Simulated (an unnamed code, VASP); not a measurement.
# Cross-check of TaN between VASP and the unnamed code

Aim: how closely do two programs agree when they are given the same cell, functional and k mesh? Of the first pair: The structure shown is the end of the unnamed-code relaxation below.

Calculated with the unnamed code; plane waves, with VASP 6.6.1 beside it; LDA.

## (1) Starting point

The structure is trigonal, space group R-3m (No. 166). Conventional cell: a = 3.197 Å, b = 3.197 Å, c = 7.161 Å, α = 90.00°, β = 90.00°, γ = 120.00°. N has 6 Ta at 2.20 Å nearest. Nearest to Ta lie 6 N at 2.20 Å. Farther neighbours and most contacts between anions are not listed.

Coordinates:

```
N Ta
1.0
    -0.12909    2.13167    2.13167
     2.13167   -0.12909    2.13167
     2.13167    2.13167   -0.12909
N Ta
1 1
Direct
  0.00000 0.00000 0.00000
  0.50000 0.50000 0.50000
```

## (2) the unnamed code: relaxation, LDA

The unnamed code runs on its PAW soft_1 files.

This run makes the geometry at which the two programs are then compared.

Contents of input.yaml:

```yaml
crystal:
  lattice:
    - [-0.1143566007, 2.1464038509, 2.1464038509]
    - [2.1464038509, -0.1143566007, 2.1464038509]
    - [2.1464038509, 2.1464038509, -0.1143566007]
  atoms:
    - { symbol: "N", position: [0.0, 0.0, 0.0] }
    - { symbol: Ta, position: [0.5, 0.5, 0.5] }
  conventional_axes: [[-1, 1, 0], [0, -1, 1], [1, 1, 1]]
kpoints:
  mp_grid: { grid: [16, 16, 16] }
hamiltonian:
  xc: lda
  pseudopotentials: { kind: paw, paw: { folder: soft_1 }, xc_functional: pbe }
scf:
  occupations: { method: methfessel_paxton, width: 0.2 }
output:
  forces: true
  stress: true
  eigenvalues: true
relax:
  adjacent_minimum: "off"
  f_tol: 0.001
  max_steps: 60
  cell: { stress_tol: 0.01, fix: [a, b, gamma] }
```

Launch:

```sh
> dft run input.yaml --threads 4 --pin off --max-ram 10240MiB --backend cpu --events-out ev --progress --plain --runs-dir out
```

Numbers of over 12 decimals in the logs are rounded to 6 here.

Log:

```text
Engine: dft, aarch64-unknown-linux-gnu
Pseudopotentials: kind: paw
Pseudopotential: N, paw, valence charge 5, recommended cutoff 420 eV (normal), soft_1/N.paw
Pseudopotential: Ta, paw, valence charge 13, recommended cutoff 420 eV (normal), soft_1/Ta.paw
Functional definition: SPW92
  exchange = slater_x
  correlation = pw_c
Crystal: 2 atoms, lattice volume = 21.356 Å³
Basis set: ecut = 420 eV, 417 PW (Γ)
Bands: 13, of which v1, the nominal top of the filled ones, is band 9 counted from 1 (8 counted from 0)
Symmetry: 12 space group operations
Space group: R-3m (ITA 166), of the structure as read, at distance tolerance 2.8e-5 Å
k-points: 417 of 4096
Non-local potential: N, projectors of the file, l = 0: 2, l = 1: 2, l = 2: 1
Non-local potential: Ta, projectors of the file, l = 0: 3, l = 1: 2, l = 2: 2, l = 3: 1
PAW form: soft (Blöchl's): semilocal exchange-correlation on the pseudo side does not see the compensation charge
PAW frozen core: N, regenerated for the run's functional, and the local potential with it (the file was generated under x = pbe(κ = 0.804, μ = 0.219515), c = pbe(β = 0.066725))
PAW frozen core: Ta, regenerated for the run's functional, and the local potential with it (the file was generated under x = pbe(κ = 0.804, μ = 0.219515), c = pbe(β = 0.066725))
PAW one-centre angular grid: N, 110 points (default); XC on 64 Gauss nodes
PAW one-centre angular grid: Ta, 590 points (default); XC on 64 Gauss nodes
Initial density: superposition of atomic densities (chi_scale 0.1, normalization cell, long waves kept (reshape's long-wave potential 0.00 eV rms))
Initial wavefunctions: pseudopotential atomic-orbital guess
Functional: x = slater, c = lda
SCF iter   1: F=—  HF=-10059.500033 eV  |F-HF|=—  |Δ(HF+E_count)|=         —  Δρ=4.70e-2  dr2=4.69e-1  ethr=3.10e-3  ⟨swp⟩=5.1  Hψ=57852  notcnv=0
automatic band count: the SCF goes on with 17 bands, as 13 were too few: the levels above may hold too much charge
preconditioner: auto → none  [metal: Δε(μ)=0.023 eV  Ē_g=15.674 eV  σ=0.200 eV  W_gap=0.10  n_scr=8 (ndim 8)  ℏωp=25.4 eV  f_vac=0.000  D(μ)=0.70/eV (n_scr^D=6)  sad-step TF]
SCF iter   2: F=—  HF=-10059.460381 eV  |F-HF|=—  |Δ(HF+E_count)|=   3.97e-2  S|Δr|=    0.00e0  Δρ=3.29e-2  dr2=2.64e-1  ethr=2.61e-3  ⟨swp⟩=1.0  Hψ=10425  notcnv=0
SCF iter   3: F=—  HF=-10059.397029 eV  |F-HF|=—  |Δ(HF+E_count)|=   6.34e-2  S|Δr|=    0.00e0  Δρ=2.79e-3  dr2=4.04e-4  ethr=1.46e-3  ⟨swp⟩=2.4  Hψ=9110  notcnv=0
SCF iter   4: F=—  HF=-10059.397085 eV  |F-HF|=—  |Δ(HF+E_count)|=   5.61e-5  S|Δr|=    0.00e0  Δρ=5.97e-4  dr2=8.85e-5  ethr=2.25e-6  ⟨swp⟩=2.8  Hψ=12944  notcnv=0  defer=499
SCF iter   5: F=—  HF=-10059.397066 eV  |F-HF|=—  |Δ(HF+E_count)|=   1.94e-5  S|Δr|=    0.00e0  Δρ=6.17e-5  dr2=7.68e-7  ethr=4.92e-7  ⟨swp⟩=1.9  Hψ=7308  notcnv=0  defer=551
SCF iter   6: F=-10059.397065 eV  HF=-10059.397065 eV  |F-HF|=1.61e-9  |Δ(HF+E_count)|=   2.53e-7  S|Δr|=    0.00e0  Δρ=1.09e-5  dr2=9.30e-9  ethr=5.56e-10  ⟨swp⟩=8.2  Hψ=32582  notcnv=0
SCF 1 converged in 6 iterations: F = -10059.397065 eV  dr2 = 9.30e-9
  greatest PAW one-centre occupation: 0.999 electrons in one spin orbital (limit 2), on the Ta atom at site 1 (counted from 0), in its partial waves of l = 0
relax step   1: F+E_penalty+E_count = -10059.39706527 eV  Δ(F+E_penalty+E_count) = +0.000e0 eV  max|allowed force component| = 6.705e-30 eV/Å  Δτ_max = 0.0000 Å  P = -13.215 GPa  Ω = 21.356 Å³  fix = [a, b, gamma]  reactions: a -17.226, b -17.226 GPa  (6 SCF iters, dr2 threshold 1.00e-7 eV, accepted)
[...]
relax step   4: F+E_penalty+E_count = -10059.40123805 eV  Δ(F+E_penalty+E_count) = -1.075e-5 eV  max|allowed force component| = 1.032e-29 eV/Å  Δτ_max = 0.0000 Å  P = -9.729 GPa  Ω = 21.133 Å³  energy of the carried Pulay correction = +5.208e-4 eV  fix = [a, b, gamma]  reactions: a -14.594, b -14.594 GPa  (3 SCF iters, dr2 threshold 2.43e-8 eV, accepted)
[...]
relax step   5: F+E_penalty+E_count = -10059.40076078 eV  Δ(F+E_penalty+E_count) = +4.773e-4 eV  max|allowed force component| = 3.944e-30 eV/Å  Δτ_max = 0.0000 Å  P = -9.765 GPa  Ω = 21.133 Å³  fix = [a, b, gamma]  reactions: a -14.615, b -14.615 GPa  stress off target by 6.62e-2 GPa on what of the cell is left free  SCF on the basis re-selected at this cell (its energy is not comparable with the rows above)  (5 SCF iters)
[...]
relax step   6: F+E_penalty+E_count = -10059.40076783 eV  Δ(F+E_penalty+E_count) = -7.052e-6 eV  max|allowed force component| = 1.735e-29 eV/Å  Δτ_max = 0.0000 Å  P = -9.721 GPa  Ω = 21.130 Å³  energy of the carried Pulay correction = +6.479e-6 eV  fix = [a, b, gamma]  reactions: a -14.582, b -14.582 GPa  (3 SCF iters, dr2 threshold 1.10e-8 eV, accepted)
[...]
relax step   7: F+E_penalty+E_count = -10059.40076160 eV  Δ(F+E_penalty+E_count) = +6.230e-6 eV  max|allowed force component| = 3.418e-30 eV/Å  Δτ_max = 0.0000 Å  P = -9.721 GPa  Ω = 21.130 Å³  fix = [a, b, gamma]  reactions: a -14.581, b -14.581 GPa  stress off target by 8.71e-4 GPa on what of the cell is left free  SCF on the basis re-selected at this cell (its energy is not comparable with the rows above)  (4 SCF iters)
basis re-selected at this cell: Δ(F+E_penalty+E_count) = +6.230e-6 eV, ΔP = -0.000 GPa vs the last step (what re-selecting the basis moved, of the pressure what is left beyond the Pulay correction that the steps carried, after the strain that the cell walked since its last selection, with what the two solves' SCF thresholds leave and, on support functions, any second-order correction that the steps lacked; it is no m [...]
SCF converged after 4 iterations
Stability not checked: this state was not tested for a lower state beside it, because cold or Methfessel-Paxton smearing, or corrected tetrahedra, fill the levels in a way that the test cannot read (fill_not_monotonic; see scf.lower_state_search)
Free energy (F): -10059.400762 eV
Harris-Foulkes:  -10059.400762 eV  (|F-HF|=3.64e-12)
Internal energy: -10059.400946 eV  (E = F + TS)
E sigma→0 (E₀):  -10059.400808 eV
Entropy (-TS):   0.000184 eV (0.092 meV/atom)
Fermi energy:    21.259665 eV
--- Per-component energies (eV) ---
  E_band       = -49.480466
  E_kinetic    = 525.178919
  E_local      = -570.444446  (includes V_loc(G=0)·N_el)
  E_nonlocal   = 30.312843
  E_hartree    = 202.508398
  E_xc         = -378.738173
  E_vxc        = -310.839646  (∫ρ·V_xc dr)
  E_paw        = -8176.625705  (= ΣΔE_a)
  E_vpaw       = -128.705853  (= ΣTr[D̂ρ^β])
  E_aug_tail   = 0.000918  (compensation charges beyond the density's cutoff)
  E_ewald      = -1691.932740
  E_core_change = 0.339041  (= ΣΔE_core)
  E_smearing   = 0.000184  (= −TS)
  E_closure    = 0.000000  (closes the sum)
  Σ components = -10059.400762   (vs F -10059.400762, Δ=0.00e0)
--- Forces (eV/Å), atoms counted from 1 ---
  atom   1  N     -0.00000000     0.00000000    -0.00000000
  atom   2  Ta    -0.00000000     0.00000000    -0.00000000
  max |Σ_I F_I| component: 1.05e-29 eV/Å
--- Stress (GPa, compression-positive) ---
       -9.721249       4.860189       4.860189
        4.860189      -9.721249       4.860189
        4.860189       4.860189      -9.721249
  P = ⅓ Tr σ = -9.7212 GPa (-97.212 kbar)
--- Band table (eV; the first three rows and the last of 417) ---
  k-point 0: bands = [... 5 lower, 17.4356, 17.4356, 17.9011, 18.6713, 18.6713, 20.0194, 21.4801, 21.4801, ... 4 higher]
  k-point 1: bands = [... 5 lower, 16.9003, 17.0517, 17.5582, 18.8829, 19.0139, 20.1708, 21.8482, 21.8535, ... 4 higher]
  k-point 2: bands = [... 5 lower, 15.8655, 16.3132, 16.9113, 19.2769, 19.5101, 20.4962, 22.7481, 22.7678, ... 4 higher]
  k-point 416: bands = [... 5 lower, 11.0584, 13.2400, 13.2400, 23.6861, 23.8271, 23.8271, 25.0217, 29.3162, ... 4 higher]
--- Relaxed structure (5 steps of the walk, 5 accepted, 2 SCFs on fresh bases) ---
  F+E_penalty+E_count = -10059.40076160 eV   max|allowed force component| = 3.418e-30 eV/Å   (the final SCF, on the basis selected at the relaxed cell)
  cell:  # Å, volume = 21.1303 Å³
    - [-0.129094, 2.131667, 2.131667]
    - [2.131667, -0.129094, 2.131667]
    - [2.131667, 2.131667, -0.129094]
  atoms:
    - { symbol: N, position: [0, 0, 0] }
    - { symbol: Ta, position: [0.5, 0.5, 0.500000] }
```

Wall time 15 s (4 threads of Arm Neoverse V1, shared host); peak memory 0.44 GiB.

In the SCF lines HF is the Harris–Foulkes energy and dr2 the Hartree energy of the density residual, in eV; the loop may stop once dr2 is under the threshold and the program's other checks hold. Hψ counts applications of the Hamiltonian.

## (3) VASP: single point, LDA, pair 1

The same cell, functional (in two slightly different forms), mesh and smearing now go to VASP, with its own data sets.

Lines of VASP's logs that name or quote its potential files are left out.

Contents of INCAR:

```
SYSTEM = TaN
PREC = Accurate
ENCUT = 600
EDIFF = 1E-06
NELM = 120
ISMEAR = 1
SIGMA = 0.2
LREAL = .FALSE.
ALGO = Normal
GGA = PW92
NBANDS = 14
LASPH = .TRUE.
LORBIT = 11
LWAVE = .FALSE.
LCHARG = .FALSE.
ISIF = 2
GGA_COMPAT = .FALSE.
KPAR = 2
```

Contents of POSCAR:

```
TaN
1.0
   -0.1290936868      2.1316667648      2.1316667648
    2.1316667648     -0.1290936868      2.1316667648
    2.1316667648      2.1316667648     -0.1290936868
N Ta
1 1
Direct
    0.0000000000      0.0000000000      0.0000000000
    0.5000000000      0.5000000000      0.5000000000
```

Contents of KPOINTS:

```
Automatic mesh
0
Gamma
16 16 16
0 0 0
```

PAW data sets: N and Ta_pv (LDA family, release 64).

Launch:

```sh
> mpirun -np 2 vasp_std
```

Log:

```text
[banner, memory and clock lines left out]
running    2 mpi-ranks, on    1 nodes
 distrk:  each k-point on    1 cores,    2 groups
 distr:  one band on    1 cores,    1 groups

 POSCAR found type information on POSCAR N Ta
 POSCAR found :  2 types and       2 ions
|                                                                             |
|               ----> ADVICE to this user running VASP <----                  |
|                                                                             |
|     You enforced a specific xc type in the INCAR file but a different       |
|     [... a line on the potential file left out ...]
|     I HOPE YOU KNOW WHAT YOU ARE DOING!                                     |
|                                                                             |

 LDA part: xc-table for (Slater(with rela. corr.)+PW92), standard interpolation
 POSCAR, INCAR and KPOINTS ok, starting setup
 FFT: planning ... GRIDC
 FFT: planning ... GRID_SOFT
 FFT: planning ... GRID
 WAVECAR not read
 entering main loop
       N       E                     dE             d eps       ncg     rms          rms(c)
DAV:   1     0.954563323096E+02    0.95456E+02   -0.97608E+03 11700   0.134E+03
DAV:   2    -0.239633691226E+02   -0.11942E+03   -0.11229E+03 14304   0.330E+02
DAV:   3    -0.271092717372E+02   -0.31459E+01   -0.31073E+01 13448   0.479E+01
DAV:   4    -0.271250082920E+02   -0.15737E-01   -0.15706E-01 13716   0.359E+00
DAV:   5    -0.271251244716E+02   -0.11618E-03   -0.11618E-03 13484   0.280E-01    0.241E+01
DAV:   6    -0.242582152056E+02    0.28669E+01   -0.67872E+00 12576   0.281E+01    0.101E+01
DAV:   7    -0.241356041386E+02    0.12261E+00   -0.39009E-01 14958   0.577E+00    0.684E+00
DAV:   8    -0.240952183019E+02    0.40386E-01   -0.13564E-01 14214   0.334E+00    0.115E+00
DAV:   9    -0.240920023223E+02    0.32160E-02   -0.90718E-03 13392   0.843E-01    0.246E-01
DAV:  10    -0.240918176316E+02    0.18469E-03   -0.42121E-04 15668   0.251E-01    0.642E-02
DAV:  11    -0.240918071348E+02    0.10497E-04   -0.25341E-05 12546   0.566E-02    0.130E-02
DAV:  12    -0.240918071724E+02   -0.37568E-07   -0.12322E-06 12042   0.113E-02
   1 F= -.24091807E+02 E0= -.24091841E+02  d E =0.102976E-03
```

Hardware: 2 MPI ranks of AMD EPYC 9R45 (Zen 5), shared host.

From OUTCAR (step 3):

```text
ion  position               nearest neighbor table
   1  0.000  0.000  0.000-   2 2.20   2 2.20   2 2.20   2 2.20   2 2.20   2 2.20
   2  0.500  0.500  0.500-   1 2.20   1 2.20   1 2.20   1 2.20   1 2.20   1 2.20

  LATTYP: Found a trigonal (rhomboedric) cell.
 ALAT       =     3.0173948320
 COS(alpha) =     0.4386356741

 Subroutine GETGRP returns: Found 12 space group operations
 (whereof 12 operations were pure point group operations)

The static configuration has the point symmetry D_3d.

 Found    417 irreducible k-points:

   k-points           NKPTS =    417   k-points in BZ     NKDIM =    417   number of bands    NBANDS=     14

   dimension x,y,z NGX =    24 NGY =   24 NGZ =   24
   dimension x,y,z NGXF=    48 NGYF=   48 NGZF=   48

   ENCUT  =  600.0 eV  44.10 Ry    6.64 a.u.   6.03  6.03  6.03*2*pi/ulx,y,z

   NELECT =      16.0000    total number of electrons

 k-points in reciprocal lattice and weights: Automatic mesh
   0.00000000  0.00000000  0.00000000       0.000
   0.06250000  0.00000000  0.00000000       0.001
   0.12500000  0.00000000  0.00000000       0.001
   0.18750000 -0.00000000 -0.00000000       0.001
   0.25000000  0.00000000  0.00000000       0.001
   0.31250000  0.00000000  0.00000000       0.001
   0.37500000 -0.00000000 -0.00000000       0.001
   0.43750000  0.00000000  0.00000000       0.001
   0.50000000  0.00000000  0.00000000       0.001
[...]
-0.43750000  0.50000000  0.43750000       0.001
   0.50000000  0.50000000  0.50000000       0.000

 average (electrostatic) potential at core
       1 -60.8816       2 -35.2071

 E-fermi :   9.3792

 k-point     1 :       0.0000    0.0000    0.0000
  band No.  band energies     occupation
    ...
      6       5.5771      2.00000
      7       6.0420      2.00000
      8       6.7754      2.00000
      9       6.7754      2.00000
     10       8.1285      2.00000
     11       9.5758     -0.04653
     12       9.5758     -0.04653
     13      11.5231     -0.00000
     14      19.0911      0.00000

 k-point     2 :       0.0625    0.0000    0.0000
  band No.  band energies     occupation
    ...
      6       5.1856      2.00000
      7       5.6935      2.00000
      8       6.9902      2.00000
      9       7.1257      2.00000
     10       8.2799      2.00000
     11       9.9486     -0.00043
     12       9.9545     -0.00037
     13      11.7615     -0.00000
     14      19.3515      0.00000

 k-point     3 :       0.1250    0.0000    0.0000
  band No.  band energies     occupation
    ...
      6       4.4395      2.00000
      7       5.0402      2.00000
      8       7.3852      2.00000
      9       7.6274      2.00000
     10       8.6050      2.00000
     11      10.8581     -0.00000
     12      10.8766     -0.00000
     13      12.4067     -0.00000
     14      20.0734      0.00000

  Total       -1.0716669     -1.0716669     -1.0716669      0.6389213      0.6389213      0.6389213
  in kB      -81.2579052    -81.2579052    -81.2579052     48.4454707     48.4454707     48.4454707
  external PRESSURE =     -81.2579052 kB  Pullay stress =       0.0000000 kB

  energy-cutoff  :      600.00
  volume of cell :       21.13
      direct lattice vectors                 reciprocal lattice vectors
    -0.129093687  2.131666765  2.131666765    -0.214258548  0.228070492  0.228070492
     2.131666765 -0.129093687  2.131666765     0.228070492 -0.214258548  0.228070492
     2.131666765  2.131666765 -0.129093687     0.228070492  0.228070492 -0.214258548

 POSITION                                       TOTAL-FORCE (eV/Angst)
 -----------------------------------------------------------------------------------
      0.00000      0.00000      0.00000         0.000000      0.000000     -0.000000
      2.06712      2.06712      2.06712        -0.000000      0.000000      0.000000
 -----------------------------------------------------------------------------------
    total drift:                                0.000000     -0.000000     -0.000000

  FREE ENERGIE OF THE ION-ELECTRON SYSTEM (eV)
  ---------------------------------------------------
  free  energy   TOTEN  =       -24.0918071724 eV

  energy  without entropy=      -24.0919101485  energy(sigma->0) =      -24.09184150

 total charge
# of ion       s       p       d       tot
------------------------------------------
    1        1.214   2.514   0.000   3.727
    2        0.280   6.224   2.480   8.983
--------------------------------------------------
tot          1.493   8.738   2.480  12.711

[... 3 further parts left out ...]
```

The run ends at a pressure of -8.13 GPa.

## (4) Side by side

Known differences besides the potentials themselves: the data sets hold 18 valence electrons in the unnamed code (on its PAW soft_1 files) and 16 in VASP; the cutoff is 420 eV in the unnamed code and 600 eV in VASP; VASP's log shows a relativistic correction to its local exchange, the unnamed code's none; the unnamed code's pressure holds a Pulay correction, VASP's none. Total energies have different zeros and are not compared.

Compared:

```
      quantity  unnamed  VASP  difference
pressure (GPa)   -9.72  -8.13       -1.60
```

## (5) Further runs

Further runs change the set-up of one program: the unnamed code's method, potentials or start, or VASP's data sets, cutoff or form of LDA. The table gives that difference for each run.

```
                                   run  pressure (GPa)
                              as above            -1.6
VASP with the data sets N and Ta_sv_GW           -0.83
```

## (6) the unnamed code: relaxation, LDA

This run makes the geometry at which the two programs are then compared. The cell compared in this pair holds 20.22 Å³, against 21.13 Å³ for the pair before.

The structure compared here is the end of the unnamed-code relaxation.

input.yaml, as its differences from that of step 2:

```diff
@@ -2,5 +2,5 @@
   lattice:
-    - [-0.1143566007, 2.1464038509, 2.1464038509]
-    - [2.1464038509, -0.1143566007, 2.1464038509]
-    - [2.1464038509, 2.1464038509, -0.1143566007]
+    - [0.0874185822, 2.1960124649, 2.1960124649]
+    - [2.1960124649, 0.0874185822, 2.1960124649]
+    - [2.1960124649, 2.1960124649, 0.0874185822]
   atoms:
```

Launch:

```sh
> dft run input.yaml --threads 4 --pin off --max-ram 10240MiB --backend cpu --events-out ev --progress --plain --runs-dir out
```

Log:

```text
[...]
Crystal: 2 atoms, lattice volume = 19.916 Å³
Basis set: ecut = 420 eV, 381 PW (Γ)
Bands: 13, of which v1, the nominal top of the filled ones, is band 9 counted from 1 (8 counted from 0)
Symmetry: 12 space group operations
[...]
k-points: 417 of 4096
[...]
k-point 416: bands = [... 5 lower, 11.5976, 14.9929, 14.9929, 24.0229, 24.0229, 24.0764, 26.7844, 29.9390, ... 4 higher]
--- Relaxed structure (6 steps of the walk, 6 accepted, 2 SCFs on fresh bases) ---
[...]
cell:  # Å, volume = 20.2168 Å³
    - [0.109944, 2.218538, 2.218538]
    - [2.218538, 0.109944, 2.218538]
    - [2.218538, 2.218538, 0.109944]
  atoms:
    - { symbol: N, position: [0, 0, 0] }
    - { symbol: Ta, position: [0.500000, 0.500000, 0.500000] }
[key lines of the parts left out:]
SCF converged after 4 iterations
Free energy (F): -10059.433577 eV
Fermi energy:    22.329883 eV
P = ⅓ Tr σ = 6.4506 GPa (64.506 kbar)
```

It took 16 s on 4 threads of Arm Neoverse V1, shared host; peak memory 0.44 GiB.

[end of part 1 of 2]

[Lines on the potential files, build, host, timing and source positions are cut from VASP's logs without a mark.]

[Logs are printed without paths, hosts, clocks, repeated set-up lines and the standing remarks that a program may print on its own settings, such as how far it seeks lower states.]

[Hosts, paths, dates, database ids (printed as entryN), source tags and the programs' standing remarks are cut or masked in the printed files.]

[VASP runs that did not converge can be left out without a line of their own.]
